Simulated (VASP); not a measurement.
# BaZnPF: molecular dynamics, part 2 of 3

Aim: follow BaZnPF in time and read averages from the run. The start is a cell from a database of measured crystal structures.

VASP 6.6.1; PBE; plane waves and PAW (Ba_sv, Zn, P, F).

So far. Step 2 (Relax the host): The run ended after 5 ionic steps, 0.029 eV below its first step, once forces and stress met EDIFFG = -0.02.

## (3) Molecular dynamics

System of this step: BaZnPF. The structure is tetragonal, space group P4/nmm (No. 129). The conventional cell has a = 4.189 Å, b = 4.189 Å, c = 9.555 Å, α = 90.00°, β = 90.00°, γ = 90.00°. Nearest to Ba lie 4 F at 2.65 Å and 4 P at 3.44 Å. Nearest to Zn lie 4 P at 2.53 Å. P has 4 Zn at 2.53 Å and 4 Ba at 3.44 Å nearest. Nearest to F lie 4 Ba at 2.65 Å. Farther neighbours and most contacts between anions are not listed.

Few k-points, a looser threshold and, at fixed cell, a modest cutoff make many steps affordable, at some cost in the accuracy of forces and more in that of pressure. The electronic smearing is set to the highest ionic temperature of the stage, and to no less than 300 K.

INCAR reads:

```
SYSTEM = BaZnPF
PREC = Normal
ENCUT = 340
EDIFF = 1E-04
NELM = 120
ISMEAR = -1
SIGMA = 0.1293
LREAL = Auto
ALGO = VeryFast
GGA = PE
NBANDS = 160
LWAVE = .FALSE.
LCHARG = .FALSE.
NCORE = 4
LASPH = .TRUE.
IBRION = 0
NSW = 300
POTIM = 1
TEBEG = 300
TEEND = 1500
ISYM = 0
ISIF = 2
NELMIN = 4
MAXMIX = 40
NBLOCK = 5
RANDOM_SEED = 484878 0 0
NWRITE = 1
MDALGO = 0
SMASS = -1
```

POSCAR reads:

```
BaZnPF
1.0
    8.3788434036      0.0000000000      0.0000000000
    0.0000000000      8.3788434036      0.0000000000
    0.0000000000      0.0000000000      9.5549396953
Ba Zn P F
8 8 8 8
Direct
    0.0000000000      0.2500000000      0.6701000912
    0.0000000000      0.7500000000      0.6701000912
    0.5000000000      0.2500000000      0.6701000912
    0.5000000000      0.7500000000      0.6701000912
    0.2500000000      0.0000000000      0.3298999088
    0.2500000000      0.5000000000      0.3298999088
    0.7500000000      0.0000000000      0.3298999088
    0.7500000000      0.5000000000      0.3298999088
    0.0000000000      0.0000000000      0.0000000000
    0.0000000000      0.5000000000      0.0000000000
    0.5000000000      0.0000000000      0.0000000000
    0.5000000000      0.5000000000      0.0000000000
    0.2500000000      0.2500000000      0.0000000000
    0.2500000000      0.7500000000      0.0000000000
    0.7500000000      0.2500000000      0.0000000000
    0.7500000000      0.7500000000      0.0000000000
    0.2500000000      0.0000000000      0.8523973019
    0.2500000000      0.5000000000      0.8523973019
    0.7500000000      0.0000000000      0.8523973019
    0.7500000000      0.5000000000      0.8523973019
    0.0000000000      0.2500000000      0.1476026981
    0.0000000000      0.7500000000      0.1476026981
    0.5000000000      0.2500000000      0.1476026981
    0.5000000000      0.7500000000      0.1476026981
    0.0000000000      0.0000000000      0.5000000000
    0.0000000000      0.5000000000      0.5000000000
    0.5000000000      0.0000000000      0.5000000000
    0.5000000000      0.5000000000      0.5000000000
    0.2500000000      0.2500000000      0.5000000000
    0.2500000000      0.7500000000      0.5000000000
    0.7500000000      0.2500000000      0.5000000000
    0.7500000000      0.7500000000      0.5000000000
```

KPOINTS reads:

```
Automatic mesh
0
Gamma
1 1 1
0 0 0
```

Potentials, in the order of the species: Ba_sv, Zn, P and F (PBE family, release 64).

Started as:

```console
mpirun -np 4 vasp_gam
```

Output:

```text
[banner, memory and clock lines left out]
running    4 mpi-ranks, on    1 nodes
 distrk:  each k-point on    4 cores,    1 groups
 distr:  one band on    4 cores,    1 groups

 POSCAR found type information on POSCAR BaZnP F
 POSCAR found :  4 types and      32 ions
 LDA part: xc-table for (Slater+PW92), standard interpolation
 POSCAR, INCAR and KPOINTS ok, starting setup
 FFT: planning ... GRIDC
 FFT: planning ... GRID_SOFT
 FFT: planning ... GRID
 WAVECAR not read
 prediction of wavefunctions initialized - no I/O
 entering main loop
       N       E                     dE             d eps       ncg     rms          rms(c)
RMM:   1     0.192863621121E+04    0.19286E+04   -0.10897E+05   160   0.139E+03
RMM:   2     0.878288311955E+03   -0.10503E+04   -0.27545E+04   160   0.373E+02
RMM:   3     0.368025620398E+03   -0.51026E+03   -0.87610E+03   160   0.166E+02
RMM:   4     0.140055166356E+03   -0.22797E+03   -0.29157E+03   160   0.128E+02
RMM:   5    -0.326256301529E+02   -0.17268E+03   -0.15011E+03   160   0.852E+01
RMM:   6    -0.105957668431E+03   -0.73332E+02   -0.69057E+02   160   0.758E+01
RMM:   7    -0.131667699114E+03   -0.25710E+02   -0.24040E+02   160   0.389E+01
RMM:   8    -0.142054855201E+03   -0.10387E+02   -0.94425E+01   160   0.257E+01
RMM:   9    -0.149663695497E+03   -0.76088E+01   -0.73104E+01   495   0.146E+01
RMM:  10    -0.150199917438E+03   -0.53622E+00   -0.67913E+00   561   0.320E+00
RMM:  11    -0.150320529058E+03   -0.12061E+00   -0.12146E+00   576   0.141E+00
RMM:  12    -0.150358151690E+03   -0.37623E-01   -0.36586E-01   561   0.856E-01    0.223E+01
RMM:  13    -0.138242758036E+03    0.12115E+02   -0.57402E+01   571   0.176E+01    0.158E+01
RMM:  14    -0.137600539532E+03    0.64222E+00   -0.40799E+00   474   0.525E+00    0.857E+00
RMM:  15    -0.137476089946E+03    0.12445E+00   -0.89068E-01   417   0.197E+00    0.193E+00
RMM:  16    -0.137508844525E+03   -0.32755E-01   -0.31420E-01   456   0.976E-01    0.415E-01
RMM:  17    -0.137520398488E+03   -0.11554E-01   -0.75204E-02   537   0.422E-01    0.308E-01
RMM:  18    -0.137525485338E+03   -0.50868E-02   -0.31833E-02   464   0.295E-01    0.143E-01
RMM:  19    -0.137526782657E+03   -0.12973E-02   -0.15919E-02   466   0.165E-01    0.536E-02
RMM:  20    -0.137527645527E+03   -0.86287E-03   -0.89308E-03   365   0.970E-02    0.388E-02
RMM:  21    -0.137527913041E+03   -0.26751E-03   -0.30846E-03   310   0.695E-02    0.261E-02
RMM:  22    -0.137528072557E+03   -0.15952E-03   -0.18665E-03   273   0.506E-02    0.158E-02
RMM:  23    -0.137528144756E+03   -0.72199E-04   -0.89624E-04   248   0.378E-02
      1 T=   304. E= -.13630999E+03 F= -.13752814E+03 E0= -.13733799E+03  EK= 0.12182E+01 SP= 0.00E+00 SK= 0.00E+00
 bond charge predicted
       N       E                     dE             d eps       ncg     rms          rms(c)
RMM:   1    -0.137516095026E+03    0.11978E-01   -0.34751E+00   320   0.414E+00    0.211E-01
RMM:   2    -0.137525655999E+03   -0.95610E-02   -0.13443E-01   326   0.972E-01    0.968E-02
RMM:   3    -0.137527480021E+03   -0.18240E-02   -0.19751E-02   381   0.300E-01    0.103E-01
RMM:   4    -0.137527851394E+03   -0.37137E-03   -0.50367E-03   407   0.113E-01    0.107E-01
RMM:   5    -0.137527943564E+03   -0.92170E-04   -0.93254E-04   277   0.478E-02
      2 T=   304. E= -.13631036E+03 F= -.13752794E+03 E0= -.13733835E+03  EK= 0.12176E+01 SP= 0.00E+00 SK= 0.00E+00
[... from here on, the cycles between the ionic steps are left out ...]
      6 T=   324. E= -.13620279E+03 F= -.13750108E+03 E0= -.13731539E+03  EK= 0.12983E+01 SP= 0.00E+00 SK= 0.00E+00
     11 T=   344. E= -.13603382E+03 F= -.13741225E+03 E0= -.13723677E+03  EK= 0.13784E+01 SP= 0.00E+00 SK= 0.00E+00
     16 T=   364. E= -.13580859E+03 F= -.13726717E+03 E0= -.13710761E+03  EK= 0.14586E+01 SP= 0.00E+00 SK= 0.00E+00
     21 T=   384. E= -.13553973E+03 F= -.13707845E+03 E0= -.13693951E+03  EK= 0.15387E+01 SP= 0.00E+00 SK= 0.00E+00
     26 T=   404. E= -.13524961E+03 F= -.13686848E+03 E0= -.13675298E+03  EK= 0.16189E+01 SP= 0.00E+00 SK= 0.00E+00
     31 T=   424. E= -.13496497E+03 F= -.13666397E+03 E0= -.13657183E+03  EK= 0.16990E+01 SP= 0.00E+00 SK= 0.00E+00
     36 T=   444. E= -.13470876E+03 F= -.13648790E+03 E0= -.13641672E+03  EK= 0.17791E+01 SP= 0.00E+00 SK= 0.00E+00
     41 T=   464. E= -.13448919E+03 F= -.13634848E+03 E0= -.13629441E+03  EK= 0.18593E+01 SP= 0.00E+00 SK= 0.00E+00
     46 T=   484. E= -.13429823E+03 F= -.13623766E+03 E0= -.13619674E+03  EK= 0.19394E+01 SP= 0.00E+00 SK= 0.00E+00
     51 T=   504. E= -.13411998E+03 F= -.13613955E+03 E0= -.13610843E+03  EK= 0.20196E+01 SP= 0.00E+00 SK= 0.00E+00
     56 T=   524. E= -.13393993E+03 F= -.13603965E+03 E0= -.13601545E+03  EK= 0.20997E+01 SP= 0.00E+00 SK= 0.00E+00
     61 T=   544. E= -.13374914E+03 F= -.13592899E+03 E0= -.13590962E+03  EK= 0.21799E+01 SP= 0.00E+00 SK= 0.00E+00
     66 T=   564. E= -.13354298E+03 F= -.13580297E+03 E0= -.13578654E+03  EK= 0.22600E+01 SP= 0.00E+00 SK= 0.00E+00
     71 T=   584. E= -.13331969E+03 F= -.13565983E+03 E0= -.13564530E+03  EK= 0.23401E+01 SP= 0.00E+00 SK= 0.00E+00
     76 T=   604. E= -.13307839E+03 F= -.13549866E+03 E0= -.13548447E+03  EK= 0.24203E+01 SP= 0.00E+00 SK= 0.00E+00
     81 T=   624. E= -.13281942E+03 F= -.13531985E+03 E0= -.13530522E+03  EK= 0.25004E+01 SP= 0.00E+00 SK= 0.00E+00
     86 T=   644. E= -.13254044E+03 F= -.13512100E+03 E0= -.13510506E+03  EK= 0.25806E+01 SP= 0.00E+00 SK= 0.00E+00
     91 T=   664. E= -.13223524E+03 F= -.13489595E+03 E0= -.13487760E+03  EK= 0.26607E+01 SP= 0.00E+00 SK= 0.00E+00
     96 T=   684. E= -.13190446E+03 F= -.13464531E+03 E0= -.13462275E+03  EK= 0.27408E+01 SP= 0.00E+00 SK= 0.00E+00
[...]
WARNING in EDDRMM: call to ZHEGV failed, returncode =   6  3    125
    101 T=   704. E= -.13156456E+03 F= -.13438555E+03 E0= -.13435692E+03  EK= 0.28210E+01 SP= 0.00E+00 SK= 0.00E+00
    106 T=   724. E= -.13125196E+03 F= -.13415309E+03 E0= -.13411631E+03  EK= 0.29011E+01 SP= 0.00E+00 SK= 0.00E+00
    111 T=   744. E= -.13099008E+03 F= -.13397135E+03 E0= -.13392396E+03  EK= 0.29813E+01 SP= 0.00E+00 SK= 0.00E+00
[...]
WARNING in EDDRMM: call to ZHEGV failed, returncode =   6  3    121
    116 T=   764. E= -.13074143E+03 F= -.13380284E+03 E0= -.13374176E+03  EK= 0.30614E+01 SP= 0.00E+00 SK= 0.00E+00
    121 T=   784. E= -.13043399E+03 F= -.13357554E+03 E0= -.13350240E+03  EK= 0.31416E+01 SP= 0.00E+00 SK= 0.00E+00
    126 T=   804. E= -.13004757E+03 F= -.13326926E+03 E0= -.13318694E+03  EK= 0.32217E+01 SP= 0.00E+00 SK= 0.00E+00
    131 T=   824. E= -.12964158E+03 F= -.13294342E+03 E0= -.13285687E+03  EK= 0.33018E+01 SP= 0.00E+00 SK= 0.00E+00
    136 T=   844. E= -.12930470E+03 F= -.13268668E+03 E0= -.13260150E+03  EK= 0.33820E+01 SP= 0.00E+00 SK= 0.00E+00
[...]
WARNING in EDDRMM: call to ZHEGV failed, returncode =   6  3    124
    141 T=   864. E= -.12908217E+03 F= -.13254429E+03 E0= -.13246469E+03  EK= 0.34621E+01 SP= 0.00E+00 SK= 0.00E+00
    146 T=   884. E= -.12895321E+03 F= -.13249548E+03 E0= -.13242294E+03  EK= 0.35423E+01 SP= 0.00E+00 SK= 0.00E+00
    151 T=   904. E= -.12888004E+03 F= -.13250245E+03 E0= -.13243674E+03  EK= 0.36224E+01 SP= 0.00E+00 SK= 0.00E+00
    156 T=   924. E= -.12883328E+03 F= -.13253583E+03 E0= -.13247611E+03  EK= 0.37025E+01 SP= 0.00E+00 SK= 0.00E+00
[...]
WARNING in EDDRMM: call to ZHEGV failed, returncode =   6  3    125
    161 T=   944. E= -.12879321E+03 F= -.13257589E+03 E0= -.13252123E+03  EK= 0.37827E+01 SP= 0.00E+00 SK= 0.00E+00
    166 T=   964. E= -.12874000E+03 F= -.13260283E+03 E0= -.13255317E+03  EK= 0.38628E+01 SP= 0.00E+00 SK= 0.00E+00
    171 T=   984. E= -.12866130E+03 F= -.13260427E+03 E0= -.13255955E+03  EK= 0.39430E+01 SP= 0.00E+00 SK= 0.00E+00
    176 T=  1004. E= -.12854978E+03 F= -.13257290E+03 E0= -.13253226E+03  EK= 0.40231E+01 SP= 0.00E+00 SK= 0.00E+00
    181 T=  1024. E= -.12839851E+03 F= -.13250177E+03 E0= -.13246309E+03  EK= 0.41033E+01 SP= 0.00E+00 SK= 0.00E+00
    186 T=  1044. E= -.12820680E+03 F= -.13239020E+03 E0= -.13235144E+03  EK= 0.41834E+01 SP= 0.00E+00 SK= 0.00E+00
    191 T=  1064. E= -.12799203E+03 F= -.13225556E+03 E0= -.13221438E+03  EK= 0.42635E+01 SP= 0.00E+00 SK= 0.00E+00
    196 T=  1084. E= -.12778628E+03 F= -.13212996E+03 E0= -.13208613E+03  EK= 0.43437E+01 SP= 0.00E+00 SK= 0.00E+00
    201 T=  1104. E= -.12762564E+03 F= -.13204946E+03 E0= -.13200411E+03  EK= 0.44238E+01 SP= 0.00E+00 SK= 0.00E+00
    206 T=  1124. E= -.12754108E+03 F= -.13204504E+03 E0= -.13200006E+03  EK= 0.45040E+01 SP= 0.00E+00 SK= 0.00E+00
    211 T=  1144. E= -.12756228E+03 F= -.13214638E+03 E0= -.13210326E+03  EK= 0.45841E+01 SP= 0.00E+00 SK= 0.00E+00
    216 T=  1164. E= -.12770172E+03 F= -.13236596E+03 E0= -.13232530E+03  EK= 0.46642E+01 SP= 0.00E+00 SK= 0.00E+00
    221 T=  1184. E= -.12792685E+03 F= -.13267124E+03 E0= -.13263209E+03  EK= 0.47444E+01 SP= 0.00E+00 SK= 0.00E+00
    226 T=  1204. E= -.12816752E+03 F= -.13299205E+03 E0= -.13295348E+03  EK= 0.48245E+01 SP= 0.00E+00 SK= 0.00E+00
    231 T=  1224. E= -.12836612E+03 F= -.13327079E+03 E0= -.13323210E+03  EK= 0.49047E+01 SP= 0.00E+00 SK= 0.00E+00
    236 T=  1244. E= -.12851082E+03 F= -.13349563E+03 E0= -.13345653E+03  EK= 0.49848E+01 SP= 0.00E+00 SK= 0.00E+00
[...]
WARNING in EDDRMM: call to ZHEGV failed, returncode =   6  3    120
WARNING in EDDRMM: call to ZHEGV failed, returncode =   6  3    122
    241 T=  1264. E= -.12860856E+03 F= -.13367351E+03 E0= -.13363421E+03  EK= 0.50650E+01 SP= 0.00E+00 SK= 0.00E+00
    246 T=  1284. E= -.12866090E+03 F= -.13380600E+03 E0= -.13376720E+03  EK= 0.51451E+01 SP= 0.00E+00 SK= 0.00E+00
[...]
WARNING in EDDRMM: call to ZHEGV failed, returncode =   6  3    122
    251 T=  1304. E= -.12866080E+03 F= -.13388604E+03 E0= -.13384854E+03  EK= 0.52252E+01 SP= 0.00E+00 SK= 0.00E+00
    256 T=  1324. E= -.12860866E+03 F= -.13391404E+03 E0= -.13387799E+03  EK= 0.53054E+01 SP= 0.00E+00 SK= 0.00E+00
    261 T=  1344. E= -.12851536E+03 F= -.13390088E+03 E0= -.13386626E+03  EK= 0.53855E+01 SP= 0.00E+00 SK= 0.00E+00
    266 T=  1364. E= -.12838871E+03 F= -.13385437E+03 E0= -.13382045E+03  EK= 0.54657E+01 SP= 0.00E+00 SK= 0.00E+00
    271 T=  1384. E= -.12821813E+03 F= -.13376393E+03 E0= -.13372790E+03  EK= 0.55458E+01 SP= 0.00E+00 SK= 0.00E+00
    276 T=  1404. E= -.12796516E+03 F= -.13359110E+03 E0= -.13355099E+03  EK= 0.56259E+01 SP= 0.00E+00 SK= 0.00E+00
    281 T=  1424. E= -.12757840E+03 F= -.13328448E+03 E0= -.13323553E+03  EK= 0.57061E+01 SP= 0.00E+00 SK= 0.00E+00
    286 T=  1444. E= -.12707034E+03 F= -.13285657E+03 E0= -.13279914E+03  EK= 0.57862E+01 SP= 0.00E+00 SK= 0.00E+00
    291 T=  1464. E= -.12662550E+03 F= -.13249187E+03 E0= -.13242403E+03  EK= 0.58664E+01 SP= 0.00E+00 SK= 0.00E+00
    296 T=  1484. E= -.12639457E+03 F= -.13234109E+03 E0= -.13226001E+03  EK= 0.59465E+01 SP= 0.00E+00 SK= 0.00E+00
    299 T=  1471. E= -.12639478E+03 F= -.13229001E+03 E0= -.13219949E+03  EK= 0.58952E+01 SP= 0.00E+00 SK= 0.00E+00
Information: wavefunction orthogonal band  143  0.8895
Information: wavefunction orthogonal band  152  0.8827
 bond charge predicted
 prediction of wavefunctions
       N       E                     dE             d eps       ncg     rms          rms(c)
RMM:   1    -0.132264182453E+03    0.25802E-01   -0.72863E-02   384   0.364E-01    0.390E-02
RMM:   2    -0.132265396687E+03   -0.12142E-02   -0.12516E-02   509   0.173E-01    0.248E-02
RMM:   3    -0.132265501683E+03   -0.10500E-03   -0.13966E-03   347   0.532E-02    0.207E-02
RMM:   4    -0.132265523265E+03   -0.21582E-04   -0.36365E-04   234   0.272E-02
    300 T=  1465. E= -.12639483E+03 F= -.13226552E+03 E0= -.13217169E+03  EK= 0.58707E+01 SP= 0.00E+00 SK= 0.00E+00
Information: wavefunction orthogonal band  150  0.8800
Information: wavefunction orthogonal band  154  0.8961
 bond charge predicted
 prediction of wavefunctions
 wavefunctions rotated
```

Run time: 51 min. Hardware: 4 MPI ranks of AMD EPYC 7R13 (Zen 3), shared host; peak memory 0.68 GiB; 3.4 h of CPU time.

(Continued in part 3 of 3.)

[Lines on the potential files, build, host, timing and source positions are cut from VASP's logs without a mark.]

[Logs are printed without paths, hosts, clocks, repeated set-up lines and the standing remarks that a program may print on its own settings, such as how far it seeks lower states.]

[Hosts, paths, dates, database ids (printed as entryN), source tags and the programs' standing remarks are cut or masked in the printed files.]

[Runs that stopped without an error message from VASP are left out.]
